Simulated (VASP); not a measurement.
# LaBi (Fm-3m) in VASP: a series of runs, part 2 of 2

VASP 6.6.1.

### 4 Single point, r2SCAN

This run uses another cell than the first one, of 35.47 Å³/atom, 0.960 times its volume.

The input, POSCAR:

```
LaBi
1.0
    0.0000000000      3.2855069000      3.2855069000
    3.2855069000      0.0000000000      3.2855069000
    3.2855069000      3.2855069000      0.0000000000
La Bi
1 1
Direct
    0.0000000000      0.0000000000      0.0000000000
    0.5000000000      0.5000000000      0.5000000000
```

The input, INCAR.step1:

```
ALGO = Normal
EDIFF = 1E-4
ENCUT = 520
GGA = PE
ISMEAR = -1
LASPH = True
LCHARG = False
LREAL = False
LWAVE = True
NBANDS = 20
NELM = 100
PREC = Accurate
SIGMA = 0.1
```

The input, INCAR.step2:

```
ALGO = Normal
EDIFF = 1E-6
ENCUT = 520
ISIF = 2
ISMEAR = -1
ISTART = 1
LASPH = True
LCHARG = False
LMIXTAU = True
LREAL = False
LWAVE = False
METAGGA = R2SCAN
NBANDS = 20
NELM = 100
PREC = Accurate
SIGMA = 0.1
```

The input, KPOINTS:

```
k-points
0
Gamma
  9 9 9
```

Potentials or basis: VASP PAW PBE potentials, release 64 (La, Bi_d).

On the command line:

```bash
$ cat potpaw_PBE.64/La/POTCAR potpaw_PBE.64/Bi_d/POTCAR > POTCAR
$ cp INCAR.step1 INCAR
$ mpirun -np 1 vasp_std > vasp.out
$ cp INCAR.step2 INCAR
$ mpirun -np 1 vasp_std > vasp.out
```

OUTCAR:

```text
EDIFF = 1E-6
   ENCUT = 520
   ISIF = 2
   ISMEAR = -1
   ISTART = 1
   LASPH = True
   LREAL = False
   METAGGA = R2SCAN
   NELM = 100
   PREC = Accurate

 ion  position               nearest neighbor table
   1  0.000  0.000  0.000-   2 3.29   2 3.29   2 3.29   2 3.29   2 3.29   2 3.29
   2  0.500  0.500  0.500-   1 3.29   1 3.29   1 3.29   1 3.29   1 3.29   1 3.29

  LATTYP: Found a face centered cubic cell.
 ALAT       =     6.5710138000

  Lattice vectors:

 A1 = (   0.0000000000,   3.2855069000,   3.2855069000)
 A2 = (   3.2855069000,   0.0000000000,   3.2855069000)
 A3 = (   3.2855069000,   3.2855069000,   0.0000000000)

Analysis of symmetry for initial positions (statically):
=====================================================================
 Subroutine PRICEL returns:
 Original cell was already a primitive cell.

 Routine SETGRP: Setting up the symmetry group for a
 face centered cubic supercell.

 Subroutine GETGRP returns: Found 48 space group operations
 (whereof 48 operations were pure point group operations)
 out of a pool of 48 trial point group operations.

The static configuration has the point symmetry O_h .

Analysis of symmetry for dynamics (positions and initial velocities):
=====================================================================
 Subroutine PRICEL returns:
 Original cell was already a primitive cell.

 Routine SETGRP: Setting up the symmetry group for a
 face centered cubic supercell.

 Subroutine GETGRP returns: Found 48 space group operations
 (whereof 48 operations were pure point group operations)
 out of a pool of 48 trial point group operations.

The dynamic configuration has the point symmetry O_h .

 Subroutine INISYM returns: Found 48 space group operations
 (whereof 48 operations are pure point group operations),
 and found     1 'primitive' translations

----------------------------------------------------------------------------------------

                                     Primitive cell

  volume of cell :      70.9312

  direct lattice vectors                    reciprocal lattice vectors
     0.000000000  3.285506900  3.285506900    -0.152183518  0.152183518  0.152183518
     3.285506900  0.000000000  3.285506900     0.152183518 -0.152183518  0.152183518
     3.285506900  3.285506900  0.000000000     0.152183518  0.152183518 -0.152183518

  length of vectors
     4.646408417  4.646408417  4.646408417     0.263589586  0.263589586  0.263589586

  position of ions in fractional coordinates (direct lattice)
     0.000000000  0.000000000  0.000000000
     0.500000000  0.500000000  0.500000000

  ion indices of the primitive-cell ions
   primitive index   ion index
                 1           1
                 2           2

----------------------------------------------------------------------------------------

 KPOINTS: k-points

Automatic generation of k-mesh.
 Grid dimensions read from file:
 generate k-points for:    9    9    9

 Generating k-lattice:

  Cartesian coordinates                     Fractional coordinates (reciprocal lattice)
    -0.016909280  0.016909280  0.016909280     0.111111111  0.000000000  0.000000000
     0.016909280 -0.016909280  0.016909280     0.000000000  0.111111111  0.000000000
     0.016909280  0.016909280 -0.016909280     0.000000000  0.000000000  0.111111111

  Length of vectors
     0.029287732  0.029287732  0.029287732

  Shift w.r.t. Gamma in fractional coordinates (k-lattice)
     0.000000000  0.000000000  0.000000000

 Subroutine IBZKPT returns following result:
 ===========================================

 Found     35 irreducible k-points:

 Following reciprocal coordinates:
            Coordinates               Weight
  0.000000  0.000000  0.000000      1.000000
  0.111111  0.000000  0.000000      8.000000
  0.222222  0.000000  0.000000      8.000000
  0.333333  0.000000  0.000000      8.000000
  0.444444  0.000000  0.000000      8.000000
  0.111111  0.111111  0.000000      6.000000
[... 16 lines left out ...]
 -0.333333  0.333333  0.000000     12.000000
  0.444444  0.444444  0.000000      6.000000
 [... further k-points ...]
   k-points           NKPTS =     35   k-points in BZ     NKDIM =     35   number of bands    NBANDS=     20
   number of dos      NEDOS =    301   number of ions     NIONS =      2
   total plane-waves  NPLWV =  46656
   dimension x,y,z NGX =    36 NGY =   36 NGZ =   36
   dimension x,y,z NGXF=    72 NGYF=   72 NGZF=   72
   ions per type =               1   1
   NGX,Y,Z   is equivalent  to a cutoff of  12.88, 12.88, 12.88 a.u.
   NGXF,Y,Z  is equivalent  to a cutoff of  25.76, 25.76, 25.76 a.u.
 SYSTEM =  unknown system
   PREC   = accura    normal or accurate (medium, high low for compatibility)
   ISTART =      1    job   : 0-new  1-cont  2-samecut
   ICHARG =      0    charge: 1-file 2-atom 10-const
   ISPIN  =      1    spin polarized calculation?
   LNONCOLLINEAR =      F non collinear calculations
   LSORBIT =      F    spin-orbit coupling
   LASPH  =      T    aspherical Exc in radial PAW
   ENCUT  =  520.0 eV  38.22 Ry    6.18 a.u.   8.64  8.64  8.64*2*pi/ulx,y,z
   NELM   =    100;   NELMIN=  2; NELMDL=  0     # of ELM steps
   EDIFF  = 0.1E-05   stopping-criterion for ELM
   LREAL  =      F    real-space projection
[... 7 lines left out ...]
   TEBEG  =    0.0;   TEEND  =   0.0 temperature during run
   PSTRESS=    0.0 pullay stress
   NELECT =      26.0000    total number of electrons
   NUPDOWN=      -1.0000    fix difference up-down
   EMIN   =  10.00;   EMAX   =-10.00  energy-range for DOS
   EFERMI =   0.00;   METHOD = LEGACY
   ISMEAR =    -1;   SIGMA  =   0.10  broadening in eV -4-tet -1-fermi 0-gaus
   EFERMI_NEDOS =   21; number of points for ismear=-14 and -15
   IALGO  =     38    algorithm
   IMIX   =      4    mixing-type and parameters
     AMIX     =   0.40;   BMIX     =  1.00
     AMIX_MAG =   1.60;   BMIX_MAG =  1.00
  volume/ion in A,a.u.               =      35.47       239.33
  Fermi-wavevector in a.u.,A,eV,Ry     =   1.171620  2.214041 18.676638  1.372694
  Thomas-Fermi vector in A             =   2.308061
   LORBIT       =      0    0 simple, 1 ext, 2 COOP (PROOUT), +10 PAW based schemes
   METAGGA = R2SCAN    functional components
   LHFCALC =     F    Hartree Fock is set to
   AEXX    =    0.0000 exact exchange contribution
   IVDW    =     0    specifies the selected vdW correction
   LEPSILON=     F    determine dielectric tensor
   LRPA    =     F    only Hartree local field effects (RPA)
 non-spin polarized calculation
  energy-cutoff  :      520.00
  volume of cell :       70.93
 maximum number of plane-waves:      1932
   NGX = 17   NGY = 17   NGZ = 17

 number of electron      25.9999996 magnetization

 Free energy of the ion-electron system (eV)
  ---------------------------------------------------
  ext. energy  EPLUGINS =         0.00000000
  ---------------------------------------------------
  free energy    TOTEN  =       -90.86966921 eV

  energy without entropy =      -90.86274762  energy(sigma->0) =      -90.86620841

 E-fermi :   6.9964     XC(G=0): -10.1586

 val. band max:        6.8962373169   @ k =   0.4444   0.4444   0.0000
 cond. band min:       7.1269651752   @ k =   0.3333   0.3333   0.0000
 fundamental gap:      0.2307278583
 Fermi energy:         6.9964069066

 k-point     1 :       0.0000    0.0000    0.0000
  band No.  band energies     occupation
      1     -27.0112      2.00000
      2     -15.2996      2.00000
      3     -15.2996      2.00000
      4     -15.2420      2.00000
      5     -15.2420      2.00000
      6     -15.2420      2.00000
[... 12 lines left out ...]
     19       9.0796      0.00000
     20       9.4697      0.00000

 k-point     2 :       0.1111    0.0000    0.0000
  band No.  band energies     occupation
      1     -27.0091      2.00000
      2     -15.3023      2.00000
      3     -15.3023      2.00000
      4     -15.2420      2.00000
      5     -15.2412      2.00000
      6     -15.2412      2.00000
[... 12 lines left out ...]
     19       9.2347      0.00000
     20       9.4714      0.00000
[... 465 lines left out ...]
      3     -15.2968      2.00000
      4     -15.2399      2.00000
      5     -15.2349      2.00000
      6     -15.2318      2.00000
[... 12 lines left out ...]
     19       9.4225      0.00000
     20       9.4592      0.00000

 k-point    24 :       0.4444    0.4444    0.0000
  band No.  band energies     occupation
      1     -26.9918      2.00000
      2     -15.2939      2.00000
      3     -15.2878      2.00000
      4     -15.2464      2.00000
      5     -15.2291      2.00000
      6     -15.2291      2.00000
[... 12 lines left out ...]
     19       9.4186      0.00000
     20       9.7967      0.00000

 [... further k-points ...]

------------------------ aborting loop because EDIFF is reached ----------------------------------------

  FORCE on cell =-STRESS in cart. coord.  units (eV):
  Direction    XX          YY          ZZ          XY          YZ          ZX
  --------------------------------------------------------------------------------------
  -------------------------------------------------------------------------------------
  Total        0.9452718      0.9452718      0.9452718      0.0000000      0.0000000     -0.0000000
  in kB       21.3515864     21.3515864     21.3515864      0.0000000      0.0000000     -0.0000000
  external PRESSURE =      21.3515864 kB  Pullay stress =       0.0000000 kB

 VOLUME and BASIS-vectors are now :
 -----------------------------------------------------------------------------
  energy-cutoff  :      520.00
  volume of cell :       70.93
      direct lattice vectors                 reciprocal lattice vectors
     0.000000000  3.285506900  3.285506900    -0.152183518  0.152183518  0.152183518
     3.285506900  0.000000000  3.285506900     0.152183518 -0.152183518  0.152183518
     3.285506900  3.285506900  0.000000000     0.152183518  0.152183518 -0.152183518

 POSITION                                       TOTAL-FORCE (eV/Angst)
 -----------------------------------------------------------------------------------
      0.00000      0.00000      0.00000        -0.000000      0.000000      0.000000
      3.28551      3.28551      3.28551         0.000000     -0.000000     -0.000000
 -----------------------------------------------------------------------------------
    total drift:                                0.000000      0.000000     -0.000000

  FREE ENERGIE OF THE ION-ELECTRON SYSTEM (eV)
  ---------------------------------------------------
  free  energy   TOTEN  =       -90.8696692073 eV

  energy  without entropy=      -90.8627476188  energy(sigma->0) =      -90.86620841
```

Run time: 3 min. Hardware: 1 thread of Intel Xeon 6975P-C, shared host; peak memory 0.26 GiB.

Results:

| Item | Value |
| --- | --- |
| Free energy | -90.8697 eV |
| Pressure | 2.1 GPa |
| Band gap on the k mesh | zero (band 13 reaches 7.14 eV, above the bottom of band 14 at 6.90 eV) |

Caveat: the PAW data sets were made with another functional, which shifts forces and pressure a little; spin-orbit coupling is left out, which moves the levels of the heavy elements.

### 5 Single point, r2SCAN

This run uses another cell than the first one, of 36.20 Å³/atom, 0.980 times its volume.

The input, POSCAR:

```
LaBi
1.0
    0.0000000000      3.3081662900      3.3081662900
    3.3081662900      0.0000000000      3.3081662900
    3.3081662900      3.3081662900      0.0000000000
La Bi
1 1
Direct
    0.0000000000      0.0000000000      0.0000000000
    0.5000000000      0.5000000000      0.5000000000
```

The input, INCAR.step1:

```
SYSTEM = LaBi
PREC = Accurate ; ENCUT = 520
ISMEAR = -1 ; SIGMA = 0.1
LREAL = .FALSE. ; LASPH = .TRUE.
NELM = 60 ; NBANDS = 20
GGA = PE ; ALGO = Normal
EDIFF = 1E-4 ; LWAVE = .TRUE.
LCHARG = .FALSE.
```

The input, INCAR.step2:

```
SYSTEM = LaBi
PREC = Accurate ; ENCUT = 520
EDIFF = 1E-6 ; ISMEAR = -1
SIGMA = 0.1 ; LREAL = .FALSE.
LASPH = .TRUE. ; NELM = 60
ALGO = Normal ; ISIF = 2
LWAVE = .FALSE. ; LCHARG = .TRUE.
METAGGA = R2SCAN ; LMIXTAU = .TRUE.
LELF = .TRUE. ; LVHAR = .TRUE.
NBANDS = 20 ; ISTART = 1
```

The input, KPOINTS:

```
regular mesh
0
G
  9 9 9
  0 0 0
```

On the command line:

```bash
$ cat potpaw_PBE.64/La/POTCAR potpaw_PBE.64/Bi_d/POTCAR > POTCAR
$ cp INCAR.step1 INCAR
$ mpirun -np 1 vasp_std > vasp.out
$ cp INCAR.step2 INCAR
$ mpirun -np 1 vasp_std > vasp.out
```

Run time: 3.1 min. Hardware: 1 thread of Intel Xeon 6975P-C, shared host; peak memory 0.26 GiB.

It converged, with:

| Item | Value |
| --- | --- |
| Free energy | -90.8842 eV |
| Pressure | 1.0 GPa |
| Band gap on the k mesh | zero (band 13 reaches 6.92 eV, above the bottom of band 14 at 6.73 eV) |

Levels at points of the mesh, in eV from the Fermi level:
```
           k point  band 11  band 12  band 13  band 14  band 15  band 16
(0.00, 0.00, 0.00)     0.12     0.12     0.12     1.36     1.36     1.36
```

Caveat: the PAW data sets were made with another functional, which shifts forces and pressure a little; spin-orbit coupling is left out, which moves the levels of the heavy elements.

### 6 Single point, r2SCAN

The input, POSCAR:

```
LaBi
1.0
    0.0000000000      3.3305194400      3.3305194400
    3.3305194400      0.0000000000      3.3305194400
    3.3305194400      3.3305194400      0.0000000000
La Bi
1 1
Direct
    0.0000000000      0.0000000000      0.0000000000
    0.5000000000      0.5000000000      0.5000000000
```

The input, INCAR.step1:

```
SYSTEM = LaBi
ALGO = Normal
EDIFF = 1E-4
ENCUT = 520
GGA = PE
ISMEAR = -1
LASPH = .True.
LCHARG = .False.
LREAL = .False.
LWAVE = .True.
NBANDS = 20
NELM = 100
PREC = Accurate
SIGMA = 0.1
```

The input, INCAR.step2:

```
SYSTEM = LaBi
ALGO = Normal
EDIFF = 1E-6
ENCUT = 520
ISIF = 2
ISMEAR = -1
ISTART = 1
LASPH = .True.
LCHARG = .False.
LMIXTAU = .True.
LREAL = .False.
LWAVE = .False.
METAGGA = R2SCAN
NBANDS = 20
NELM = 100
PREC = Accurate
SIGMA = 0.1
```

The input, KPOINTS:

```
k-points
0
Gamma
  9 9 9
  0 0 0
```

Potentials or basis: VASP PAW PBE potentials, release 64 (La, Bi_d).

On the command line:

```bash
$ cat potpaw_PBE.64/La/POTCAR potpaw_PBE.64/Bi_d/POTCAR > POTCAR
$ cp INCAR.step1 INCAR
$ mpirun -np 1 vasp_std > vasp.out
$ cp INCAR.step2 INCAR
$ mpirun -np 1 vasp_std > vasp.out
```

Run time: 3 min. Hardware: 1 thread of Intel Xeon 6975P-C, shared host; peak memory 0.26 GiB.

It converged, with:

```
Free energy            : -90.8883 eV
Pressure               : -0.1 GPa
Band gap on the k mesh : zero (band 13 reaches 6.72 eV, above the bottom of band 14 at 6.57 eV)
```

Levels at points of the mesh, in eV from the Fermi level:
```
           k point  band 11  band 12  band 13  band 14  band 15  band 16
(0.00, 0.00, 0.00)     0.09     0.09     0.09     1.34     1.34     1.34
```

Caveat: the PAW data sets were made with another functional, which shifts forces and pressure a little; spin-orbit coupling is left out, which moves the levels of the heavy elements.

### 7 Overview

| cell | k mesh | gap on the mesh (eV) | pressure (GPa) |
| --- | --- | --- | --- |
| a = 4.710 Å, angles 60.0°, 2 atoms | 8 × 8 × 8 | none | -0.1 |
| a = 4.614 Å, angles 60.0°, 2 atoms | 9 × 9 × 9 | none | 3.4 |
| a = 4.646 Å, angles 60.0°, 2 atoms | 9 × 9 × 9 | none | 2.1 |
| a = 4.678 Å, angles 60.0°, 2 atoms | 9 × 9 × 9 | none | 1.0 |
| a = 4.710 Å, angles 60.0°, 2 atoms | 9 × 9 × 9 | none | -0.1 |

Alike in all rows: task single point; level r2SCAN; potentials or basis VASP PAW PBE potentials, release 64 (La, Bi_d); no spin polarisation; cutoff (eV) 520; smearing fermi-dirac 0.1 eV.

Caveats: the PAW data sets were made with another functional, which shifts forces and pressure a little; spin-orbit coupling is left out, which moves the levels of the heavy elements.

Total energies depend on the potentials used, so only differences within one code and one set of settings carry meaning.
